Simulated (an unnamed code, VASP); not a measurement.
**Cross-check of Ti3Sn between VASP and the unnamed code**

Aim: how closely do two programs agree when they are given the same cell, functional and k mesh? The cell is taken from a series of runs on this material, whose earlier steps may have relaxed, scaled, displaced or heated it; both programs get it as it stands.

Method: plane waves, with VASP 6.6.1 beside it; PBE, in the unnamed code.

## 1. The starting structure

The structure is hexagonal, space group P6_3/mmc (No. 194). The conventional cell has a = 5.912 Å, b = 5.912 Å, c = 4.756 Å, α = 90.00°, β = 90.00°, γ = 120.00°. Ti has 8 Ti at 2.91 to 3.00 Å and 4 Sn at 2.94 to 2.96 Å nearest. Nearest to Sn lie 12 Ti at 2.94 to 2.96 Å. Farther neighbours are not listed.

## 2. The unnamed code: relaxation of cell and atoms, PBE

The unnamed code runs on its default PAW (the set named soft_2) files.

The relaxed volume is the usual yardstick between codes: in a stiff, nearly cubic crystal its relative difference is about their pressure difference at one cell divided by the bulk modulus.

Contents of input.yaml:

```yaml
crystal:
  lattice:
    - [5.912182085, 0.0, 0.0]
    - [-2.9560910425, 5.1200998774, 0.0]
    - [0.0, 0.0, 4.756222]
  atoms:
    - { symbol: Ti, position: [0.164251, 0.328502, 0.75] }
    - { symbol: Ti, position: [0.671498, 0.835749, 0.75] }
    - { symbol: Ti, position: [0.164251, 0.835749, 0.75] }
    - { symbol: Ti, position: [0.835749, 0.671498, 0.25] }
    - { symbol: Ti, position: [0.328502, 0.164251, 0.25] }
    - { symbol: Ti, position: [0.835749, 0.164251, 0.25] }
    - { symbol: Sn, position: [0.66666667, 0.33333333, 0.75] }
    - { symbol: Sn, position: [0.33333333, 0.66666667, 0.25] }
kpoints:
  mp_grid: { grid: [6, 6, 6] }
hamiltonian:
  xc: pbe
scf:
  occupations: { method: gaussian, width: 0.1 }
output:
  forces: true
  stress: true
  eigenvalues: true
relax:
  adjacent_minimum: "off"
  f_tol: 0.005
  max_steps: 60
  cell: { stress_tol: 0.03 }
```

The run is started by

```
$ dft run input.yaml --threads 4 --pin off --max-ram 8192MiB --backend cpu --events-out ev --progress --plain --runs-dir out
```

Numbers of over 12 decimals in the logs are rounded to 6 here.

Output:

```text
Engine: dft, x86_64-unknown-linux-gnu
Pseudopotentials: kind: paw
Pseudopotential: Ti, paw, valence charge 12, recommended cutoff 420 eV (normal), Ti.paw
Pseudopotential: Sn, paw, valence charge 14, recommended cutoff 420 eV (normal), Sn.paw
Functional definition: PBE
  parameter kappa = 0.804
  parameter beta = 0.066725
  exchange = pbe_x(kappa = kappa, mu = beta*pi^2/3)
  correlation = pbe_c(beta = beta)
Crystal: 8 atoms, lattice volume = 143.975 Å³
Basis set: ecut = 420 eV, 2811 PW (Γ), exchange–correlation on 80×80×64 points (8 copies of the dense FFT grid, shifted against one another)
Bands: 60, of which v1, the nominal top of the filled ones, is band 50 counted from 1 (49 counted from 0)
Symmetry: 24 space group operations
Space group: P63/mmc (ITA 194), of the structure as read, at distance tolerance 5.2e-5 Å
k-points: 28 of 216
Non-local potential: Ti, projectors of the file, l = 0: 3, l = 1: 2, l = 2: 3, l = 3: 1
Non-local potential: Sn, projectors of the file, l = 0: 2, l = 1: 2, l = 2: 2, l = 3: 2
PAW form: soft (Blöchl's): semilocal exchange-correlation on the pseudo side does not see the compensation charge
PAW one-centre angular grid: Ti, 590 points (default); XC on 64 Gauss nodes
PAW one-centre angular grid: Sn, 590 points (default); XC on 64 Gauss nodes
Initial density: superposition of atomic densities (neutral atoms: chi_scale 0, normalization atom), corrected by the library's trained network
Initial wavefunctions: pseudopotential atomic-orbital guess
Functional: x = pbe(κ = 0.804, μ = 0.219515), c = pbe(β = 0.066725)
SCF iter   1: F=—  HF=-27048.824708 eV  |F-HF|=—  |Δ(HF+E_count)|=         —  Δρ=4.09e-3  dr2=1.34e-2  ethr=1.77e-3  ⟨swp⟩=7.3  Hψ=6937  notcnv=0
preconditioner: auto → Kerker (q_TF=auto, 2.567 Å⁻¹)  [metal: Δε(μ)=0.008 eV  Ē_g=10.692 eV  σ=0.100 eV  W_gap=0.04  n_scr=44 (ndim 8)  ℏωp=22.3 eV  f_vac=0.000  D(μ)=9.33/eV (n_scr^D=94)]
SCF iter   2: F=—  HF=-27048.822479 eV  |F-HF|=—  |Δ(HF+E_count)|=   2.23e-3  Δρ=2.08e-3  dr2=4.60e-3  ethr=1.34e-5  ⟨swp⟩=2.1  Hψ=2376  notcnv=0  defer=4
SCF iter   3: F=—  HF=-27048.822131 eV  |F-HF|=—  |Δ(HF+E_count)|=   3.49e-4  Δρ=4.84e-4  dr2=3.14e-4  ethr=4.60e-6  ⟨swp⟩=2.0  Hψ=2042  notcnv=0  defer=4
SCF iter   4: F=—  HF=-27048.822113 eV  |F-HF|=—  |Δ(HF+E_count)|=   1.76e-5  Δρ=1.54e-4  dr2=6.01e-5  ethr=3.14e-7  ⟨swp⟩=2.2  Hψ=2769  notcnv=0  defer=4
SCF iter   5: F=—  HF=-27048.822287 eV  |F-HF|=—  |Δ(HF+E_count)|=   1.73e-4  Δρ=4.29e-5  dr2=4.07e-6  ethr=6.01e-8  ⟨swp⟩=2.0  Hψ=2035  notcnv=0  defer=4
SCF iter   6: F=—  HF=-27048.822286 eV  |F-HF|=—  |Δ(HF+E_count)|=   6.08e-7  Δρ=1.09e-5  dr2=2.18e-7  ethr=4.07e-9  ⟨swp⟩=2.0  Hψ=2031  notcnv=0  defer=4
SCF iter   7: F=-27048.822286 eV  HF=-27048.822286 eV  |F-HF|=4.33e-9  |Δ(HF+E_count)|=   2.08e-8  Δρ=2.82e-6  dr2=1.07e-8  ethr=1.00e-10  ⟨swp⟩=10.2  Hψ=6572  notcnv=0
SCF 1 converged in 7 iterations: F = -27048.822286 eV  dr2 = 1.07e-8
  greatest PAW one-centre occupation: 0.999 electrons in one spin orbital (limit 2), on the Ti atom at site 4 (counted from 0), in its partial waves of l = 0
relax step   1: F+E_penalty+E_count = -27048.82228597 eV  Δ(F+E_penalty+E_count) = +0.000e0 eV  max|allowed force component| = 3.636e-2 eV/Å  Δτ_max = 0.0000 Å  P = +0.282 GPa  Ω = 143.975 Å³  (7 SCF iters, dr2 threshold 1.00e-7 eV, accepted)
[...]
relax step   3: F+E_penalty+E_count = -27048.82300329 eV  Δ(F+E_penalty+E_count) = -7.173e-4 eV  max|allowed force component| = 1.333e-3 eV/Å  Δτ_max = 0.0043 Å  P = +0.003 GPa  Ω = 144.334 Å³  energy of the carried Pulay correction = -6.809e-5 eV  (8 SCF iters, accepted)
[...]
relax step   4: F+E_penalty+E_count = -27048.82307568 eV  Δ(F+E_penalty+E_count) = -7.239e-5 eV  max|allowed force component| = 1.341e-3 eV/Å  Δτ_max = 0.0000 Å  P = +0.003 GPa  Ω = 144.334 Å³  stress off target by 5.01e-3 GPa  SCF on the basis re-selected at this cell (its energy is not comparable with the rows above)  (9 SCF iters)
basis re-selected at this cell: Δ(F+E_penalty+E_count) = -7.239e-5 eV, ΔP = -0.001 GPa vs the last step (what re-selecting the basis moved, of the pressure what is left beyond the Pulay correction that the steps carried, after the strain that the cell walked since its last selection, with what the two solves' SCF thresholds leave and, on support functions, any second-order correction that the steps lacked; it is no m [...]
SCF converged after 9 iterations
Free energy (F): -27048.823076 eV
Harris-Foulkes:  -27048.823076 eV  (|F-HF|=3.64e-12)
Internal energy: -27048.776088 eV  (E = F + TS)
E sigma→0 (E₀):  -27048.799582 eV
Entropy (-TS):   -0.046988 eV (-5.874 meV/atom)
Fermi energy:    14.009997 eV
--- Per-component energies (eV) ---
  E_band       = -973.176681
  E_kinetic    = 2014.634994
  E_local      = -6098.401193  (includes V_loc(G=0)·N_el)
  E_nonlocal   = -11.346648
  E_hartree    = 2898.936337
  E_xc         = -1351.000019
  E_vxc        = -926.200961  (∫ρ·V_xc dr)
  E_paw        = -14566.994113  (= ΣΔE_a)
  E_vpaw       = -1749.736247  (= ΣTr[D̂ρ^β])
  E_aug_tail   = 0.000698  (compensation charges beyond the density's cutoff)
  E_ewald      = -9934.606144
  E_smearing   = -0.046988  (= −TS)
  E_closure    = 0.000000  (closes the sum)
  Σ components = -27048.823076   (vs F -27048.823076, Δ=0.00e0)
--- Forces (eV/Å), atoms counted from 1 ---
  atom   1  Ti     0.00000000     0.00134067     0.00000000
  atom   2  Ti    -0.00116105    -0.00067033     0.00000000
  atom   3  Ti     0.00116105    -0.00067033     0.00000000
  atom   4  Ti     0.00000000    -0.00134067     0.00000000
  atom   5  Ti     0.00116105     0.00067033     0.00000000
  atom   6  Ti    -0.00116105     0.00067033     0.00000000
  atom   7  Sn     0.00000000    -0.00000000     0.00000000
  atom   8  Sn    -0.00000000     0.00000000     0.00000000
  max |Σ_I F_I| component: 4.19e-18 eV/Å
--- Stress (GPa, compression-positive) ---
        0.005007       0.000000       0.000000
       -0.000000       0.005007       0.000000
        0.000000       0.000000      -0.001828
  P = ⅓ Tr σ = 0.0027 GPa (0.027 kbar)
--- Band table (eV; the first three rows and the last of 28) ---
  k-point 0: bands = [... 46 lower, 13.0557, 13.0604, 13.0604, 13.4876, 14.3967, 14.4457, 14.4457, 14.4880, ... 6 higher]
  k-point 1: bands = [... 46 lower, 12.8271, 13.2014, 13.2740, 13.5628, 14.3376, 14.3376, 14.4577, 14.4577, ... 6 higher]
  k-point 2: bands = [... 46 lower, 12.9998, 13.4032, 13.4985, 13.6831, 14.0980, 14.0980, 14.1233, 14.1233, ... 6 higher]
  k-point 27: bands = [... 46 lower, 13.4468, 13.4468, 13.6986, 13.6986, 14.3265, 14.3265, 14.5350, 14.5350, ... 6 higher]
--- Relaxed structure (3 steps of the walk, 2 accepted, 1 SCFs on fresh bases) ---
  F+E_penalty+E_count = -27048.82307568 eV   max|allowed force component| = 1.341e-3 eV/Å   (the final SCF, on the basis selected at the relaxed cell)
  cell:  # Å, volume = 144.3342 Å³
    - [5.916112, 0.0, 0.0]
    - [-2.958056, 5.123503, 0.0]
    - [0.0, 0.0, 4.761742]
  atoms:
    - { symbol: Ti, position: [0.163836, 0.327672, 0.750000] }
    - { symbol: Ti, position: [0.672328, 0.836164, 0.750000] }
    - { symbol: Ti, position: [0.163836, 0.836164, 0.750000] }
    - { symbol: Ti, position: [0.836164, 0.672328, 0.250000] }
    - { symbol: Ti, position: [0.327672, 0.163836, 0.250000] }
    - { symbol: Ti, position: [0.836164, 0.163836, 0.250000] }
    - { symbol: Sn, position: [0.666667, 0.333333, 0.750000] }
    - { symbol: Sn, position: [0.333333, 0.666667, 0.250000] }
```

It took 9.7 s on 4 threads of Intel Xeon 6975P-C (Granite Rapids), shared host; peak memory 0.72 GiB.

In the SCF lines HF is the Harris–Foulkes energy and dr2 the Hartree energy of the density residual, in eV; the loop may stop once dr2 is under the threshold and the program's other checks hold. Hψ counts applications of the Hamiltonian.

## 3. VASP: relaxation of cell and atoms, PBE

The same cell, functional, mesh and smearing now go to VASP, with its own data sets.

Lines of VASP's logs that name or quote its potential files are left out.

Contents of INCAR:

```
SYSTEM = Ti3Sn
PREC = Accurate
ENCUT = 500
EDIFF = 1E-07
NELM = 120
ISMEAR = 0
SIGMA = 0.1
LREAL = .FALSE.
ALGO = Normal
GGA = PE
NBANDS = 62
LASPH = .TRUE.
LORBIT = 11
LWAVE = .FALSE.
LCHARG = .FALSE.
ISIF = 3
IBRION = 2
NSW = 80
EDIFFG = -0.005
GGA_COMPAT = .FALSE.
NELMIN = 4
KPAR = 2
```

Contents of POSCAR:

```
Ti3Sn
1.0
    5.9121820000      0.0000000000      0.0000000000
   -2.9560910000      5.1201000000      0.0000000000
    0.0000000000      0.0000000000      4.7562220000
Ti Sn
6 2
Direct
    0.1642509912      0.3285019824      0.7499998949
    0.6714979063      0.8357489112      0.7499998949
    0.1642510049      0.8357489112      0.7499998949
    0.8357490088      0.6714980176      0.2500001051
    0.3285020937      0.1642510888      0.2500001051
    0.8357489951      0.1642510888      0.2500001051
    0.6666666667      0.3333333333      0.7499998949
    0.3333333333      0.6666666667      0.2500001051
```

Contents of KPOINTS:

```
Automatic mesh
0
Gamma
6 6 6
0 0 0
```

Potentials, in the order of the species: Ti_sv and Sn_d (PBE family, release 64).

The run is started by

```
$ mpirun -np 2 vasp_std
```

Output:

```text
[banner, memory and clock lines left out]
running    2 mpi-ranks, on    1 nodes
 distrk:  each k-point on    1 cores,    2 groups
 distr:  one band on    1 cores,    1 groups

 POSCAR found type information on POSCAR TiSn
 POSCAR found :  2 types and       8 ions
 LDA part: xc-table for (Slater+PW92), standard interpolation
 POSCAR, INCAR and KPOINTS ok, starting setup
 FFT: planning ... GRIDC
 FFT: planning ... GRID_SOFT
 FFT: planning ... GRID
 WAVECAR not read
 entering main loop
       N       E                     dE             d eps       ncg     rms          rms(c)
DAV:   1     0.138224405462E+04    0.13822E+04   -0.47999E+04  3510   0.224E+03
DAV:   2     0.159681519977E+03   -0.12226E+04   -0.12005E+04  3472   0.669E+02
DAV:   3    -0.315635721834E+02   -0.19125E+03   -0.18498E+03  4216   0.229E+02
DAV:   4    -0.613657761799E+02   -0.29802E+02   -0.29102E+02  5112   0.752E+01
DAV:   5    -0.639543276411E+02   -0.25886E+01   -0.25742E+01  5496   0.186E+01    0.212E+01
DAV:   6    -0.570536846199E+02    0.69006E+01   -0.35175E+01  4574   0.319E+01    0.491E+00
DAV:   7    -0.570686684075E+02   -0.14984E-01   -0.29433E+00  4752   0.780E+00    0.370E+00
DAV:   8    -0.570796606771E+02   -0.10992E-01   -0.36269E-01  4840   0.364E+00    0.139E+00
DAV:   9    -0.570884595971E+02   -0.87989E-02   -0.87281E-02  4720   0.145E+00    0.465E-01
DAV:  10    -0.570894905160E+02   -0.10309E-02   -0.30047E-02  4768   0.880E-01    0.838E-02
DAV:  11    -0.570895009947E+02   -0.10479E-04   -0.18123E-03  5008   0.235E-01    0.347E-02
DAV:  12    -0.570894856898E+02    0.15305E-04   -0.33482E-04  4880   0.962E-02    0.382E-02
DAV:  13    -0.570894663377E+02    0.19352E-04   -0.17723E-04  4808   0.663E-02    0.423E-03
DAV:  14    -0.570894673298E+02   -0.99209E-06   -0.69350E-06  5032   0.125E-02    0.440E-03
DAV:  15    -0.570894677356E+02   -0.40581E-06   -0.52713E-07  3696   0.395E-03    0.147E-03
DAV:  16    -0.570894679346E+02   -0.19896E-06   -0.75874E-08  2776   0.164E-03    0.571E-04
DAV:  17    -0.570894679692E+02   -0.34661E-07   -0.34193E-08  2448   0.113E-03
   1 F= -.57089468E+02 E0= -.57066018E+02  d E =-.570895E+02
[...]
2 F= -.57089947E+02 E0= -.57066474E+02  d E =-.478573E-03
[...]
3 F= -.57089948E+02 E0= -.57066475E+02  d E =-.479543E-03
[...]
4 F= -.57090193E+02 E0= -.57066744E+02  d E =-.245606E-03
[...]
5 F= -.57090198E+02 E0= -.57066754E+02  d E =-.250574E-03
 curvature:  -0.84 expect dE=-0.322E-04 dE for cont linesearch -0.617E-07
 trial: gam= 0.10128 g(F)=  0.902E-06 g(S)=  0.376E-04 ort =-0.678E-05 (trialstep = 0.103E+01)
 search vector abs. value=  0.435E-04
 bond charge predicted
       N       E                     dE             d eps       ncg     rms          rms(c)
DAV:   1    -0.570902376902E+02   -0.39577E-04   -0.85808E-03  3842   0.882E-01    0.790E-02
DAV:   2    -0.570902761193E+02   -0.38429E-04   -0.17011E-03  3734   0.250E-01    0.492E-02
DAV:   3    -0.570902230668E+02    0.53052E-04   -0.16620E-04  4670   0.890E-02    0.102E-02
DAV:   4    -0.570902235866E+02   -0.51981E-06   -0.31625E-05  4582   0.353E-02    0.467E-03
DAV:   5    -0.570902231445E+02    0.44217E-06   -0.19493E-06  5280   0.896E-03    0.248E-03
DAV:   6    -0.570902227340E+02    0.41050E-06   -0.32759E-07  3476   0.354E-03    0.347E-04
DAV:   7    -0.570902227411E+02   -0.71468E-08   -0.63943E-08  2216   0.202E-03
   6 F= -.57090223E+02 E0= -.57066758E+02  d E =-.246548E-04
 trial-energy change:   -0.000025  1 .order   -0.000025   -0.000039   -0.000010
 step:   1.3899(harm=  1.3899)  dis= 0.00042  next Energy=   -57.090224 (dE=-0.263E-04)
 reached required accuracy - stopping structural energy minimisation
```

(Continued in part 2 of 2.)

[Lines on the potential files, build, host, timing and source positions are cut from VASP's logs without a mark.]

[Logs are printed without paths, hosts, clocks, repeated set-up lines and the standing remarks that a program may print on its own settings, such as how far it seeks lower states.]

[Hosts, paths, dates, database ids (printed as entryN), source tags and the programs' standing remarks are cut or masked in the printed files.]

[VASP runs that did not converge can be left out without a line of their own.]
